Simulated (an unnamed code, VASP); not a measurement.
# Cross-check of Se between VASP and the unnamed code

Wanted: the spread between two codes on one cell, functional and k mesh. The cell is taken from a series of VASP runs on this material, whose earlier steps may have relaxed, scaled or displaced it; both programs get it as it stands.

Calculated with the unnamed code; plane waves, with VASP 6.6.1 beside it; zone-centre phonons at PBE.

## (1) Starting point

Symmetry: P3_221, No. 154, trigonal system. The conventional cell has a = 4.355 Å, b = 4.355 Å, c = 4.949 Å, α = 90.00°, β = 90.00°, γ = 120.00°. Se has 2 Se at 2.41 Å nearest.

## (2) the unnamed code: zone-centre phonons, PBE

The unnamed code runs on its default PAW (the set named soft_2) files.

Second derivatives magnify differences that forces hide, and they need a tight electronic threshold.

input.yaml

```yaml
crystal:
  lattice:
    - [4.355170062, 0.0, 0.0]
    - [-2.177585031, 3.771687911, 0.0]
    - [0.0, 0.0, 4.94945]
  atoms:
    - { symbol: Se, position: [0.2329604053, 0.0, 0.166666667] }
    - { symbol: Se, position: [0.0, 0.2329604053, 0.833333333] }
    - { symbol: Se, position: [0.7670395947, 0.7670395947, 0.5] }
hamiltonian:
  xc: pbe
  pseudopotentials: { kind: paw }
kpoints:
  mp_grid: { grid: [10, 10, 8] }
scf:
  occupations: { method: fixed }
phonons:
  method: dfpt
  qpoints: [[0, 0, 0]]
  dielectric: true
  rigid_motions: translations
```

Command:

```bash
$ dft run input.yaml --threads 4 --pin off --max-ram 9216MiB --backend cpu --events-out ev --progress --plain --runs-dir out
```

Numbers of over 12 decimals in the logs are rounded to 6 here.

Log:

```text
Engine: dft, aarch64-unknown-linux-gnu
Pseudopotentials: kind: paw
Pseudopotential: Se, paw, valence charge 16, recommended cutoff 420 eV (normal), Se.paw
Functional definition: PBE
  parameter kappa = 0.804
  parameter beta = 0.066725
  exchange = pbe_x(kappa = kappa, mu = beta*pi^2/3)
  correlation = pbe_c(beta = beta)
Crystal: 3 atoms, lattice volume = 81.301 Å³
Basis set: ecut = 420 eV, 1583 PW (Γ), exchange–correlation on 60×60×72 points (8 copies of the dense FFT grid, shifted against one another)
Bands: 29, of which v1, the nominal top of the filled ones, is band 24 counted from 1 (23 counted from 0)
Symmetry: 6 space group operations
k-points: 404 of 800 (irreducible under 1 space group operation, time reversal used)
Non-local potential: Se, projectors of the file, l = 0: 2, l = 1: 2, l = 2: 3, l = 3: 1
PAW form: soft (Blöchl's): semilocal exchange-correlation on the pseudo side does not see the compensation charge
PAW one-centre angular grid: Se, 590 points (default); XC on 64 Gauss nodes
Initial density: superposition of atomic densities (neutral atoms: chi_scale 0, normalization atom), corrected by the library's trained network
Initial wavefunctions: pseudopotential atomic-orbital guess
Functional: x = pbe(κ = 0.804, μ = 0.219515), c = pbe(β = 0.066725)
SCF iter   1: F=—  HF=-16407.211113 eV  |F-HF|=—  |Δ(HF+E_count)|=         —  Δρ=1.35e-3  dr2=1.13e-3  ethr=1.77e-3  ⟨swp⟩=4.8  Hψ=42537  notcnv=0  defer=1037
preconditioner: auto → Resta (q_TF=auto, 2.499 Å⁻¹)  ε∞=3.9  [insulator: Δε(μ)=0.993 eV  Ē_g=10.326 eV  n_scr=20 (ndim 8)  ℏωp=17.5 eV  f_vac=0.085  ε∞_Penn≈3.9]
SCF iter   2: F=—  HF=-16407.211394 eV  |F-HF|=—  |Δ(HF+E_count)|=   2.81e-4  Δρ=8.04e-4  dr2=3.93e-4  ethr=2.35e-6  ⟨swp⟩=2.0  Hψ=25452  notcnv=0  defer=1212
SCF iter   3: F=—  HF=-16407.211752 eV  |F-HF|=—  |Δ(HF+E_count)|=   3.58e-4  Δρ=2.14e-4  dr2=3.44e-5  ethr=8.19e-7  ⟨swp⟩=3.0  Hψ=21816  notcnv=0  defer=1212
SCF iter   4: F=—  HF=-16407.211782 eV  |F-HF|=—  |Δ(HF+E_count)|=   2.95e-5  Δρ=7.39e-5  dr2=2.96e-6  ethr=7.18e-8  ⟨swp⟩=2.0  Hψ=21008  notcnv=0  defer=797
SCF iter   5: F=—  HF=-16407.211785 eV  |F-HF|=—  |Δ(HF+E_count)|=   3.56e-6  Δρ=2.04e-5  dr2=4.46e-7  ethr=6.17e-9  ⟨swp⟩=2.0  Hψ=21008  notcnv=0  defer=404
SCF iter   6: F=—  HF=-16407.211785 eV  |F-HF|=—  |Δ(HF+E_count)|=   2.10e-7  Δρ=6.02e-6  dr2=3.53e-8  ethr=9.29e-10  ⟨swp⟩=2.0  Hψ=21008  notcnv=0  defer=404
SCF iter   7: F=—  HF=-16407.211785 eV  |F-HF|=—  |Δ(HF+E_count)|=   6.27e-9  Δρ=1.68e-6  dr2=2.32e-9  ethr=7.35e-11  ⟨swp⟩=2.0  Hψ=21008  notcnv=0  defer=404
SCF iter   8: F=-16407.211785 eV  HF=-16407.211785 eV  |F-HF|=3.27e-11  |Δ(HF+E_count)|=  3.64e-10  Δρ=2.12e-7  dr2=3.83e-11  ethr=1.00e-12  ⟨swp⟩=9.7  Hψ=81939  notcnv=0
SCF 1 converged in 8 iterations: F = -16407.211785 eV  dr2 = 3.83e-11
  greatest PAW one-centre occupation: 1.000 electrons in one spin orbital (limit 2), on the Se atom at site 0 (counted from 0), in its partial waves of l = 2
NSCF: frozen V_eff on 2 k-points
DFPT response loops at Γ: preconditioner auto → Resta (q_TF=auto, 2.499 Å⁻¹)  ε∞=7.8 (no band partly filled); β = 1.00, the filter's whole step (`scf.mixing.beta` (0.50) is not read by the response loops at its default; to damp them type it under 1.00, their step now; it binds the ground state too); Broyden in place of MSR1
── the response to a field inside a basis, on 10×10×8 k-points: an SCF that follows is theirs, and a resumed run solves both again ──
Bands: 25, of which v1, the nominal top of the filled ones, is band 24 counted from 1 (23 counted from 0)
k-points: 220 of 800 (irreducible under 2 space group operations, time reversal used)
Initial density: handed on by an earlier stage of this run
Initial wavefunctions: pseudopotential atomic-orbital guess (no wavefunctions were taken with the density)
Eigensolver: Dense (220 Hₖ)
SCF iter   1: F=—  HF=-16407.205085 eV  |F-HF|=—  |Δ(HF+E_count)|=         —  Δρ=6.50e-5  dr2=9.11e-7  ethr=1.00e-1
preconditioner: auto → Resta (q_TF=auto, 2.499 Å⁻¹)  ε∞=5.7  [insulator: Δε(μ)=1.050 eV  Ē_g=8.022 eV  n_scr=20 (ndim 8)  ℏωp=17.5 eV  f_vac=0.085  ε∞_Penn≈5.7]
SCF iter   2: F=—  HF=-16407.205089 eV  |F-HF|=—  |Δ(HF+E_count)|=   3.57e-6  Δρ=3.80e-5  dr2=3.92e-7  ethr=1.90e-9
SCF iter   3: F=-16407.205090 eV  HF=-16407.205090 eV  |F-HF|=1.76e-7  |Δ(HF+E_count)|=   1.59e-6  Δρ=1.27e-5  dr2=7.17e-8  ethr=8.17e-10
SCF 1 converged in 3 iterations: F = -16407.205090 eV  dr2 = 7.17e-8
  greatest PAW one-centre occupation: 1.000 electrons in one spin orbital (limit 2), on the Se atom at site 1 (counted from 0), in its partial waves of l = 2
DFPT response loops at Γ: preconditioner auto → Resta (q_TF=auto, 2.499 Å⁻¹)  ε∞=7.6 (no band partly filled); β = 1.00, the filter's whole step (`scf.mixing.beta` (0.50) is not read by the response loops at its default; to damp them type it under 1.00, their step now; it binds the ground state too); Broyden in place of MSR1
WARN: field response: ε∞ stands inside a basis, on 10×10×8 points; the force constants stand on the 10×10×8 k-mesh, whose period is 12.20 times the interband length at k = (0.0000, -0.5000, -0.5000), direct gap 1.677 eV, under 14: take them and everything formed from them as unconverged, and compare with a denser kpoints.mp_grid
SCF converged after 8 iterations
Free energy (F): -16407.211785 eV
Harris-Foulkes:  -16407.211785 eV  (|F-HF|=3.27e-11)
Internal energy: -16407.211785 eV  (E = F + TS)
E sigma→0 (E₀):  -16407.211785 eV
Fermi energy:    6.988343 eV
--- Per-component energies (eV) ---
  E_band       = -1222.159975
  E_kinetic    = 351.003044
  E_local      = -7653.191429  (includes V_loc(G=0)·N_el)
  E_nonlocal   = -1783.157858
  E_hartree    = 3751.242667
  E_xc         = -310.628323
  E_vxc        = -291.743528  (∫ρ·V_xc dr)
  E_paw        = -5736.022469  (= ΣΔE_a)
  E_vpaw       = 652.445970  (= ΣTr[D̂ρ^β])
  E_aug_tail   = -0.001785  (compensation charges beyond the density's cutoff)
  E_ewald      = -5026.455632
  E_smearing   = -0.000000  (= −TS)
  E_closure    = -0.000000  (closes the sum)
  Σ components = -16407.211785   (vs F -16407.211785, Δ=0.00e0)
--- Band table (eV; the first three rows and the last of 404) ---
  k-point 0: bands = [... 20 lower, 3.2308, 4.9821, 4.9821, 6.5055, 8.7100, 8.7100, 8.9012, 13.2682, ... 1 higher]
  k-point 1: bands = [... 20 lower, 3.4210, 4.9361, 5.1698, 6.4010, 8.5638, 8.6034, 8.7467, 13.6400, ... 1 higher]
  k-point 2: bands = [... 20 lower, 3.5620, 5.0056, 5.4603, 6.1175, 8.2552, 8.3970, 8.4293, 13.6651, ... 1 higher]
  k-point 403: bands = [... 20 lower, 2.7628, 4.9368, 5.5455, 6.9883, 8.6656, 9.6040, 9.7627, 13.2617, ... 1 higher]
--- Phonons (Γ-DFPT): 3 representative perturbations + reference, on 404 of 800 k-points (Σ response iterations 10) ---
  k mesh reduced under 1 symmetry operation, with k and −k counted as one. Each operation leaves every solved perturbation unchanged. A smaller set is not considered because the run solves the response to a homogeneous field
  ASR residual: 5.690e-5 → 0.000e0 eV/Å²; symmetrization residual: 1.918e-5 eV/Å²
  ASR residual per site (eV/Å²): 5.69e-5 5.67e-5 5.67e-5
  Γ frequencies (cm⁻¹): 0.00 0.00 0.00 106.16 135.80 135.80 214.54 215.73 215.73
  ε∞ (high-frequency dielectric tensor):
       10.587254     0.000000     0.000000
        0.000000    10.587254     0.000000
        0.000000     0.000000    15.355395
  ε⁰ (static dielectric tensor: ions relaxed, cell fixed):
       12.190756     0.000000     0.000000
        0.000000    12.190756     0.000000
        0.000000     0.000000    17.285015
  ε⁰ − ε∞ (ionic part):
        1.603502     0.000000     0.000000
        0.000000     1.603502     0.000000
        0.000000     0.000000     1.929620
  softest optical mode at Γ: 106.16 cm⁻¹; the repairs (sum rule, projections) moved no ω² at Γ by more than (0.90 cm⁻¹)²
  Born effective charges Z* (e; rows j = field, columns β = displacement):
    site 0:
         1.06737    0.00000    0.00000
         0.00000   -1.06737   -0.55224
         0.00000   -0.97251   -0.00000
    site 1:
        -0.53368   -0.92437    0.47825
        -0.92437    0.53368    0.27612
         0.84222    0.48625   -0.00000
    site 2:
        -0.53368    0.92437   -0.47825
         0.92437    0.53368    0.27612
        -0.84222    0.48625   -0.00000
  Z* charge neutrality: 7.358e-3 e pre-enforcement
  solved inside a basis spanned on kpoints, on 10×10×8 k-points, its susceptibility summed on 14×14×12: ε∞ is read to err by 4.9e-2, Z* by 2.2e-2 e (field_mesh: kpoints solves on kpoints); Z* is corrected for what the basis lacks
  optical modes at Γ without the LO–TO term, one row a degenerate level:
      ω (cm⁻¹)  modes    IR ((D/Å)²/amu)
        106.16      1             0.8289
        135.80      2             2.2482
        214.54      1             0.0000
        215.73      2             0.0160
  optical modes at Γ + LO–TO along q̂ = [1.0000, 0.0000, 0.0000]:
      ω (cm⁻¹)  modes    IR ((D/Å)²/amu)
        106.16      1             0.8289
        135.80      1             1.1241
[...]
optical modes at Γ + LO–TO along q̂ = [0.0000, 1.0000, 0.0000]:
      ω (cm⁻¹)  modes    IR ((D/Å)²/amu)
[...]
145.69      1             1.1223
        214.54      1             0.0000
        215.73      1             0.0080
        215.78      1             0.0099
  optical modes at Γ + LO–TO along q̂ = [0.0000, 0.0000, 1.0000]:
      ω (cm⁻¹)  modes    IR ((D/Å)²/amu)
        112.63      1             0.8289
        135.80      2             2.2482
        214.54      1             0.0000
        215.73      2             0.0160
--- Phonons (arbitrary-q DFPT): 1 explicit q-point ---
  q = [0, 0, 0] (of the zone-centre solve; hermiticity 3.69e-6, symmetrization 2.35e-6): -0.00 -0.00 -0.00 106.16 135.80 135.80 214.54 215.73 215.73
  sum rule: each row above includes the acoustic sum rule's correction from the zone centre's row sums; it moved no ω² by more than (0.46 cm⁻¹)²
```

The job ended after 4.2 min (4 threads of Arm Neoverse V1, shared host; peak memory 3.7 GiB).

In the SCF lines HF is the Harris–Foulkes energy and dr2 the Hartree energy of the density residual, in eV; the loop may stop once dr2 is under the threshold and the program's other checks hold. Hψ counts applications of the Hamiltonian.

[end of part 1 of 3]

[Lines on the potential files, build, host, timing and source positions are cut from VASP's logs without a mark.]

[Logs are printed without paths, hosts, clocks, repeated set-up lines and the standing remarks that a program may print on its own settings, such as how far it seeks lower states.]

[Hosts, paths, dates, database ids (printed as entryN), source tags and the programs' standing remarks are cut or masked in the printed files.]
